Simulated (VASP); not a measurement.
# As (Pm-3m) in VASP: notebook, part 4 of 7

VASP 6.6.1.

## Step 51: Equation of state, PBEsol, 19.17 Å³/atom

INCAR

```
PREC = Normal
ENCUT = 400
EDIFF = 1E-6
ISMEAR = 0
SIGMA = 0.05
LREAL = False
LASPH = True
NELM = 100
ALGO = Normal
ISIF = 2
LWAVE = False
LCHARG = False
GGA = PS
ADDGRID = False
```

KPOINTS

```
Automatic mesh
0
Gamma
  5 5 5
```

POSCAR

```
As
1.0
    2.6763699605      0.0000000000      0.0000000000
    0.0000000000      2.6763699605      0.0000000000
    0.0000000000      0.0000000000      2.6763699605
As
1
Direct
    0.5000000000      0.5000000000      0.5000000000
```

Potentials or basis: VASP PAW PBE potentials, release 64 (As).

Command:

```bash
> cat potpaw_PBE.64/As/POTCAR > POTCAR
> mpirun -np 1 vasp_std > vasp.out
```

Wall time 7.8 s (1 thread of AMD EPYC 7R13 (Zen 3), shared host); peak memory 0.07 GiB.

The run converged, but some of its settings lie outside the range that counts as converged, so its numbers aren't taken as properties of the crystal.

Results:

```yaml
Free_energy: -4.9018 eV
Pressure: 2.8 GPa
Band_gap_on_the_k_mesh: none (metal or under the smearing width)
```

Caveat: the k mesh is coarse (spacing up to 0.47 Å⁻¹), so the values aren't converged; the PAW data sets were made with another functional, which shifts forces and pressure a little.

## Step 52: Equation of state, PBEsol, 20.36 Å³/atom

INCAR is that of step 51.

KPOINTS is that of step 51.

POSCAR

```
As
1.0
    2.7304526116      0.0000000000      0.0000000000
    0.0000000000      2.7304526116      0.0000000000
    0.0000000000      0.0000000000      2.7304526116
As
1
Direct
    0.5000000000      0.5000000000      0.5000000000
```

Command:

```bash
> cat potpaw_PBE.64/As/POTCAR > POTCAR
> mpirun -np 1 vasp_std > vasp.out
```

Wall time 6.8 s (1 thread of AMD EPYC 7R13 (Zen 3), shared host); peak memory 0.07 GiB.

These settings aren't checked as converged: the numbers below hold their error.

What came out:

```yaml
Free_energy: -4.9012 eV
Pressure: -2.8 GPa
Band_gap_on_the_k_mesh: none (metal or under the smearing width)
```

Caveat: the k mesh is coarse (spacing up to 0.46 Å⁻¹), so the values aren't converged; the PAW data sets were made with another functional, which shifts forces and pressure a little.

## Step 53: Equation of state, PBEsol, 19.17 Å³/atom

Changes to INCAR since step 52:

```diff
@@ -1,2 +1,2 @@
-PREC = Normal
+PREC = Accurate
 ENCUT = 400
@@ -5,3 +5,3 @@
 SIGMA = 0.05
-LREAL = False
+LREAL = Auto
 LASPH = True
```

KPOINTS is that of step 52.

POSCAR

```
As
1.0
    2.6763699605      0.0000000000      0.0000000000
    0.0000000000      2.6763699605      0.0000000000
    0.0000000000      0.0000000000      2.6763699605
As
1
Direct
    0.5000000000      0.5000000000      0.5000000000
```

Command:

```bash
> cat potpaw_PBE.64/As/POTCAR > POTCAR
> mpirun -np 1 vasp_std > vasp.out
```

It used 2.2 s of CPU time on 1 thread of AMD EPYC 7R13 Processor (Zen 3) (shared host), which was overloaded at the time.

The run converged, but some of its settings lie outside the range that counts as converged, so its numbers aren't taken as properties of the crystal.

Results:

* Free energy: -4.9021 eV
* Pressure: 2.7 GPa
* Band gap on the k mesh: none (metal or under the smearing width)

Caveat: the k mesh is coarse (spacing up to 0.47 Å⁻¹), so the values aren't converged; the PAW data sets were made with another functional, which shifts forces and pressure a little.

## Step 54: Equation of state, PBEsol, 20.36 Å³/atom

INCAR is that of step 53.

KPOINTS is that of step 53.

POSCAR

```
As
1.0
    2.7304526116      0.0000000000      0.0000000000
    0.0000000000      2.7304526116      0.0000000000
    0.0000000000      0.0000000000      2.7304526116
As
1
Direct
    0.5000000000      0.5000000000      0.5000000000
```

Potentials or basis: VASP PAW PBE potentials, release 64 (As).

Command:

```bash
> cat potpaw_PBE.64/As/POTCAR > POTCAR
> mpirun -np 1 vasp_std > vasp.out
```

It used 1.6 s of CPU time on 1 thread of AMD EPYC 7R13 Processor (Zen 3), with other jobs on the host, which was overloaded at the time.

The run converged, but some of its settings lie outside the range that counts as converged, so its numbers aren't taken as properties of the crystal.

What came out:

```
Free energy            : -4.9019 eV
Pressure               : -2.7 GPa
Band gap on the k mesh : none (metal or under the smearing width)
```

Caveat: the k mesh is coarse (spacing up to 0.46 Å⁻¹), so the values aren't converged; the PAW data sets were made with another functional, which shifts forces and pressure a little.

## Step 55: Equation of state, PBEsol, 19.17 Å³/atom

Changes to INCAR since step 54:

```diff
@@ -2,6 +2,6 @@
 ENCUT = 400
-EDIFF = 1E-6
+EDIFF = 0.01
 ISMEAR = 0
 SIGMA = 0.05
-LREAL = Auto
+LREAL = False
 LASPH = True
```

KPOINTS is that of step 54.

POSCAR

```
As
1.0
    2.6763699605      0.0000000000      0.0000000000
    0.0000000000      2.6763699605      0.0000000000
    0.0000000000      0.0000000000      2.6763699605
As
1
Direct
    0.5000000000      0.5000000000      0.5000000000
```

Command:

```bash
> cat potpaw_PBE.64/As/POTCAR > POTCAR
> mpirun -np 1 vasp_std > vasp.out
```

It took 7.4 s on 1 thread of AMD EPYC 7R13 (Zen 3), shared host; peak memory 0.08 GiB.

These settings aren't checked as converged: the numbers below hold their error.

Results:

```
Free energy            : -4.9033 eV
Pressure               : 2.2 GPa
Band gap on the k mesh : none (metal or under the smearing width)
```

Caveat: the k mesh is coarse (spacing up to 0.47 Å⁻¹), so the values aren't converged; the PAW data sets were made with another functional, which shifts forces and pressure a little.

## Step 56: Equation of state, PBEsol, 20.36 Å³/atom

INCAR is that of step 55.

KPOINTS is that of step 55.

POSCAR

```
As
1.0
    2.7304526116      0.0000000000      0.0000000000
    0.0000000000      2.7304526116      0.0000000000
    0.0000000000      0.0000000000      2.7304526116
As
1
Direct
    0.5000000000      0.5000000000      0.5000000000
```

Command:

```bash
> cat potpaw_PBE.64/As/POTCAR > POTCAR
> mpirun -np 1 vasp_std > vasp.out
```

Wall time 6.5 s (1 thread of AMD EPYC 7R13 (Zen 3), shared host); peak memory 0.08 GiB.

These settings aren't checked as converged: the numbers below hold their error.

What came out:

```yaml
Free_energy: -4.9021 eV
Pressure: -3.9 GPa
Band_gap_on_the_k_mesh: none (metal or under the smearing width)
```

Caveat: the k mesh is coarse (spacing up to 0.46 Å⁻¹), so the values aren't converged; the PAW data sets were made with another functional, which shifts forces and pressure a little.

## Step 57: Equation of state, PBEsol, 19.17 Å³/atom

Changes to INCAR since step 56:

```diff
@@ -2,3 +2,3 @@
 ENCUT = 400
-EDIFF = 0.01
+EDIFF = 0.001
 ISMEAR = 0
```

KPOINTS is that of step 56.

POSCAR

```
As
1.0
    2.6763699605      0.0000000000      0.0000000000
    0.0000000000      2.6763699605      0.0000000000
    0.0000000000      0.0000000000      2.6763699605
As
1
Direct
    0.5000000000      0.5000000000      0.5000000000
```

Potentials or basis: VASP PAW PBE potentials, release 64 (As).

Command:

```bash
> cat potpaw_PBE.64/As/POTCAR > POTCAR
> mpirun -np 1 vasp_std > vasp.out
```

It took 7.4 s on 1 thread of AMD EPYC 7R13 (Zen 3), shared host; peak memory 0.08 GiB.

These settings aren't checked as converged: the numbers below hold their error.

Results:

* Free energy: -4.9018 eV
* Pressure: 2.8 GPa
* Band gap on the k mesh: none (metal or under the smearing width)

Caveat: the k mesh is coarse (spacing up to 0.47 Å⁻¹), so the values aren't converged; the PAW data sets were made with another functional, which shifts forces and pressure a little.

## Step 58: Equation of state, PBEsol, 20.36 Å³/atom

INCAR is that of step 57.

KPOINTS is that of step 57.

POSCAR

```
As
1.0
    2.7304526116      0.0000000000      0.0000000000
    0.0000000000      2.7304526116      0.0000000000
    0.0000000000      0.0000000000      2.7304526116
As
1
Direct
    0.5000000000      0.5000000000      0.5000000000
```

Command:

```bash
> cat potpaw_PBE.64/As/POTCAR > POTCAR
> mpirun -np 1 vasp_std > vasp.out
```

Wall time 6.9 s (1 thread of AMD EPYC 7R13 (Zen 3), shared host); peak memory 0.08 GiB.

The run converged, but some of its settings lie outside the range that counts as converged, so its numbers aren't taken as properties of the crystal.

Results:

- Free energy: -4.9012 eV
- Pressure: -2.6 GPa
- Band gap on the k mesh: none (metal or under the smearing width)

Caveat: the k mesh is coarse (spacing up to 0.46 Å⁻¹), so the values aren't converged; the PAW data sets were made with another functional, which shifts forces and pressure a little.

## Step 59: Equation of state, PBEsol, 19.17 Å³/atom

Changes to INCAR since step 58:

```diff
@@ -2,3 +2,3 @@
 ENCUT = 400
-EDIFF = 0.001
+EDIFF = 1E-4
 ISMEAR = 0
```

KPOINTS is that of step 58.

POSCAR

```
As
1.0
    2.6763699605      0.0000000000      0.0000000000
    0.0000000000      2.6763699605      0.0000000000
    0.0000000000      0.0000000000      2.6763699605
As
1
Direct
    0.5000000000      0.5000000000      0.5000000000
```

Command:

```bash
> cat potpaw_PBE.64/As/POTCAR > POTCAR
> mpirun -np 1 vasp_std > vasp.out
```

Wall time 7.4 s (1 thread of AMD EPYC 7R13 (Zen 3), shared host); peak memory 0.08 GiB.

These settings aren't checked as converged: the numbers below hold their error.

What came out:

```
Free energy            : -4.9018 eV
Pressure               : 2.8 GPa
Band gap on the k mesh : none (metal or under the smearing width)
```

Caveat: the k mesh is coarse (spacing up to 0.47 Å⁻¹), so the values aren't converged; the PAW data sets were made with another functional, which shifts forces and pressure a little.

## Step 60: Equation of state, PBEsol, 20.36 Å³/atom

INCAR is that of step 59.

KPOINTS is that of step 59.

POSCAR

```
As
1.0
    2.7304526116      0.0000000000      0.0000000000
    0.0000000000      2.7304526116      0.0000000000
    0.0000000000      0.0000000000      2.7304526116
As
1
Direct
    0.5000000000      0.5000000000      0.5000000000
```

Potentials or basis: VASP PAW PBE potentials, release 64 (As).

Command:

```bash
> cat potpaw_PBE.64/As/POTCAR > POTCAR
> mpirun -np 1 vasp_std > vasp.out
```

Wall time 6.3 s (1 thread of AMD EPYC 7R13 (Zen 3), shared host); peak memory 0.08 GiB.

These settings aren't checked as converged: the numbers below hold their error.

Results:

| Quantity | Value |
| --- | --- |
| Free energy | -4.9012 eV |
| Pressure | -2.8 GPa |
| Band gap on the k mesh | none (metal or under the smearing width) |

Caveat: the k mesh is coarse (spacing up to 0.46 Å⁻¹), so the values aren't converged; the PAW data sets were made with another functional, which shifts forces and pressure a little.

## Step 61: Equation of state, PBEsol, 19.17 Å³/atom

Changes to INCAR since step 60:

```diff
@@ -2,3 +2,3 @@
 ENCUT = 400
-EDIFF = 1E-4
+EDIFF = 1E-5
 ISMEAR = 0
```

KPOINTS is that of step 60.

POSCAR

```
As
1.0
    2.6763699605      0.0000000000      0.0000000000
    0.0000000000      2.6763699605      0.0000000000
    0.0000000000      0.0000000000      2.6763699605
As
1
Direct
    0.5000000000      0.5000000000      0.5000000000
```

Command:

```bash
> cat potpaw_PBE.64/As/POTCAR > POTCAR
> mpirun -np 1 vasp_std > vasp.out
```

It took 7.4 s on 1 thread of AMD EPYC 7R13 (Zen 3), shared host; peak memory 0.08 GiB.

The run converged, but some of its settings lie outside the range that counts as converged, so its numbers aren't taken as properties of the crystal.

What came out:

| Quantity | Value |
| --- | --- |
| Free energy | -4.9018 eV |
| Pressure | 2.8 GPa |
| Band gap on the k mesh | none (metal or under the smearing width) |

Caveat: the k mesh is coarse (spacing up to 0.47 Å⁻¹), so the values aren't converged; the PAW data sets were made with another functional, which shifts forces and pressure a little.

## Step 62: Equation of state, PBEsol, 20.36 Å³/atom

INCAR is that of step 61.

KPOINTS is that of step 61.

POSCAR

```
As
1.0
    2.7304526116      0.0000000000      0.0000000000
    0.0000000000      2.7304526116      0.0000000000
    0.0000000000      0.0000000000      2.7304526116
As
1
Direct
    0.5000000000      0.5000000000      0.5000000000
```

Command:

```bash
> cat potpaw_PBE.64/As/POTCAR > POTCAR
> mpirun -np 1 vasp_std > vasp.out
```

Run time: 7.1 s. Hardware: 1 thread of AMD EPYC 7R13 (Zen 3), shared host; peak memory 0.08 GiB.

The run converged, but some of its settings lie outside the range that counts as converged, so its numbers aren't taken as properties of the crystal.

What came out:

```
Free energy            : -4.9012 eV
Pressure               : -2.8 GPa
Band gap on the k mesh : none (metal or under the smearing width)
```

Caveat: the k mesh is coarse (spacing up to 0.46 Å⁻¹), so the values aren't converged; the PAW data sets were made with another functional, which shifts forces and pressure a little.

## Step 63: Equation of state, PBEsol, 19.17 Å³/atom

Changes to INCAR since step 62:

```diff
@@ -2,3 +2,3 @@
 ENCUT = 400
-EDIFF = 1E-5
+EDIFF = 1E-6
 ISMEAR = 0
@@ -13,2 +13,2 @@
 GGA = PS
-ADDGRID = False
+ADDGRID = True
```

KPOINTS is that of step 62.

POSCAR

```
As
1.0
    2.6763699605      0.0000000000      0.0000000000
    0.0000000000      2.6763699605      0.0000000000
    0.0000000000      0.0000000000      2.6763699605
As
1
Direct
    0.5000000000      0.5000000000      0.5000000000
```

Potentials or basis: VASP PAW PBE potentials, release 64 (As).

Command:

```bash
> cat potpaw_PBE.64/As/POTCAR > POTCAR
> mpirun -np 1 vasp_std > vasp.out
```

Wall time 7.8 s (1 thread of AMD EPYC 7R13 (Zen 3), shared host); peak memory 0.1 GiB.

These settings aren't checked as converged: the numbers below hold their error.

Results:

```yaml
Free_energy: -4.9018 eV
Pressure: 2.8 GPa
Band_gap_on_the_k_mesh: none (metal or under the smearing width)
```

Caveat: the k mesh is coarse (spacing up to 0.47 Å⁻¹), so the values aren't converged; the PAW data sets were made with another functional, which shifts forces and pressure a little.

## Step 64: Equation of state, PBEsol, 20.36 Å³/atom

INCAR is that of step 63.

KPOINTS is that of step 63.

POSCAR

```
As
1.0
    2.7304526116      0.0000000000      0.0000000000
    0.0000000000      2.7304526116      0.0000000000
    0.0000000000      0.0000000000      2.7304526116
As
1
Direct
    0.5000000000      0.5000000000      0.5000000000
```

Command:

```bash
> cat potpaw_PBE.64/As/POTCAR > POTCAR
> mpirun -np 1 vasp_std > vasp.out
```

It used 2.1 s of CPU time on 1 thread of AMD EPYC 7R13 Processor (Zen 3), on a shared host, which was overloaded at the time.

These settings aren't checked as converged: the numbers below hold their error.

Results:

```yaml
Free_energy: -4.9012 eV
Pressure: -2.8 GPa
Band_gap_on_the_k_mesh: none (metal or under the smearing width)
```

Caveat: the k mesh is coarse (spacing up to 0.46 Å⁻¹), so the values aren't converged; the PAW data sets were made with another functional, which shifts forces and pressure a little.

## Step 65: Equation of state, PBEsol, 19.17 Å³/atom

Changes to INCAR since step 64:

```diff
@@ -6,3 +6,3 @@
 LREAL = False
-LASPH = True
+LASPH = False
 NELM = 100
@@ -13,2 +13,2 @@
 GGA = PS
-ADDGRID = True
+ADDGRID = False
```

KPOINTS is that of step 64.

POSCAR

```
As
1.0
    2.6763699605      0.0000000000      0.0000000000
    0.0000000000      2.6763699605      0.0000000000
    0.0000000000      0.0000000000      2.6763699605
As
1
Direct
    0.5000000000      0.5000000000      0.5000000000
```

Command:

```bash
> cat potpaw_PBE.64/As/POTCAR > POTCAR
> mpirun -np 1 vasp_std > vasp.out
```

It took 7.9 s on 1 thread of AMD EPYC 7R13 (Zen 3), shared host; peak memory 0.07 GiB.

These settings aren't checked as converged: the numbers below hold their error.

Results:

```yaml
Free_energy: -4.9018 eV
Pressure: 2.8 GPa
Band_gap_on_the_k_mesh: none (metal or under the smearing width)
```

Caveat: the k mesh is coarse (spacing up to 0.47 Å⁻¹), so the values aren't converged; the PAW data sets were made with another functional, which shifts forces and pressure a little.

## Step 66: Equation of state, PBEsol, 20.36 Å³/atom

INCAR is that of step 65.

KPOINTS is that of step 65.

POSCAR

```
As
1.0
    2.7304526116      0.0000000000      0.0000000000
    0.0000000000      2.7304526116      0.0000000000
    0.0000000000      0.0000000000      2.7304526116
As
1
Direct
    0.5000000000      0.5000000000      0.5000000000
```

Potentials or basis: VASP PAW PBE potentials, release 64 (As).

Command:

```bash
> cat potpaw_PBE.64/As/POTCAR > POTCAR
> mpirun -np 1 vasp_std > vasp.out
```

Wall time 7.6 s (1 thread of AMD EPYC 7R13 (Zen 3), shared host); peak memory 0.07 GiB.

These settings aren't checked as converged: the numbers below hold their error.

What came out:

```
Free energy            : -4.9012 eV
Pressure               : -2.8 GPa
Band gap on the k mesh : none (metal or under the smearing width)
```

Caveat: the k mesh is coarse (spacing up to 0.46 Å⁻¹), so the values aren't converged; the PAW data sets were made with another functional, which shifts forces and pressure a little.

## Step 67: Equation of state, PBEsol, 19.17 Å³/atom

INCAR

```
PREC = Normal
ENCUT = 400
EDIFF = 1E-4
ISMEAR = 0
SIGMA = 0.05
LREAL = Auto
LASPH = True
NELM = 100
ALGO = Normal
ISIF = 2
LWAVE = False
LCHARG = False
GGA = PS
ADDGRID = False
```

KPOINTS is that of step 66.

POSCAR

```
As
1.0
    2.6763699605      0.0000000000      0.0000000000
    0.0000000000      2.6763699605      0.0000000000
    0.0000000000      0.0000000000      2.6763699605
As
1
Direct
    0.5000000000      0.5000000000      0.5000000000
```

Command:

```bash
> cat potpaw_PBE.64/As/POTCAR > POTCAR
> mpirun -np 1 vasp_std > vasp.out
```

Run time: 8 s. Hardware: 1 thread of AMD EPYC 7R13 (Zen 3), shared host; peak memory 0.07 GiB.

These settings aren't checked as converged: the numbers below hold their error.

What came out:

```
Free energy            : -4.9024 eV
Pressure               : 2.7 GPa
Band gap on the k mesh : none (metal or under the smearing width)
```

Caveat: the k mesh is coarse (spacing up to 0.47 Å⁻¹), so the values aren't converged; the PAW data sets were made with another functional, which shifts forces and pressure a little.

## Step 68: Equation of state, PBEsol, 20.36 Å³/atom

INCAR is that of step 67.

KPOINTS is that of step 67.

POSCAR

```
As
1.0
    2.7304526116      0.0000000000      0.0000000000
    0.0000000000      2.7304526116      0.0000000000
    0.0000000000      0.0000000000      2.7304526116
As
1
Direct
    0.5000000000      0.5000000000      0.5000000000
```

Command:

```bash
> cat potpaw_PBE.64/As/POTCAR > POTCAR
> mpirun -np 1 vasp_std > vasp.out
```

Wall time 7.9 s (1 thread of AMD EPYC 7R13 (Zen 3), shared host); peak memory 0.07 GiB.

These settings aren't checked as converged: the numbers below hold their error.

Results:

```yaml
Free_energy: -4.9019 eV
Pressure: -2.8 GPa
Band_gap_on_the_k_mesh: none (metal or under the smearing width)
```

Caveat: the k mesh is coarse (spacing up to 0.46 Å⁻¹), so the values aren't converged; the PAW data sets were made with another functional, which shifts forces and pressure a little.

## Step 69: Equation of state, PBEsol, 19.17 Å³/atom

INCAR

```
PREC = Accurate
ENCUT = 300
EDIFF = 1E-6
ISMEAR = 0
SIGMA = 0.05
LREAL = False
LASPH = True
NELM = 100
ALGO = Normal
ISIF = 2
LWAVE = False
LCHARG = False
GGA = PS
ADDGRID = False
```

KPOINTS

```
Automatic mesh
0
Gamma
  6 6 6
```

POSCAR

```
As
1.0
    2.6763699605      0.0000000000      0.0000000000
    0.0000000000      2.6763699605      0.0000000000
    0.0000000000      0.0000000000      2.6763699605
As
1
Direct
    0.5000000000      0.5000000000      0.5000000000
```

Potentials or basis: VASP PAW PBE potentials, release 64 (As).

Command:

```bash
> cat potpaw_PBE.64/As/POTCAR > POTCAR
> mpirun -np 1 vasp_std > vasp.out
```

It used 2.3 s of CPU time on 1 thread of AMD EPYC 7R13 Processor (Zen 3) (shared host), which was overloaded at the time.

These settings aren't checked as converged: the numbers below hold their error.

Results:

* Free energy: -5.0560 eV
* Pressure: 1.5 GPa
* Band gap on the k mesh: none (metal or under the smearing width)

Caveat: the k mesh is coarse (spacing up to 0.39 Å⁻¹), so the values aren't converged; the PAW data sets were made with another functional, which shifts forces and pressure a little.

## Step 70: Equation of state, PBEsol, 20.36 Å³/atom

INCAR is that of step 69.

KPOINTS is that of step 69.

POSCAR

```
As
1.0
    2.7304526116      0.0000000000      0.0000000000
    0.0000000000      2.7304526116      0.0000000000
    0.0000000000      0.0000000000      2.7304526116
As
1
Direct
    0.5000000000      0.5000000000      0.5000000000
```

Command:

```bash
> cat potpaw_PBE.64/As/POTCAR > POTCAR
> mpirun -np 1 vasp_std > vasp.out
```

It used 2 s of CPU time on 1 thread of AMD EPYC 7R13 Processor (Zen 3), on a shared host, which was overloaded at the time.

The run converged, but some of its settings lie outside the range that counts as converged, so its numbers aren't taken as properties of the crystal.

Results:

```yaml
Free_energy: -5.0478 eV
Pressure: -2.8 GPa
Band_gap_on_the_k_mesh: none (metal or under the smearing width)
```

Caveat: the k mesh is coarse (spacing up to 0.38 Å⁻¹), so the values aren't converged; the PAW data sets were made with another functional, which shifts forces and pressure a little.

(Continued in part 5 of 7.)
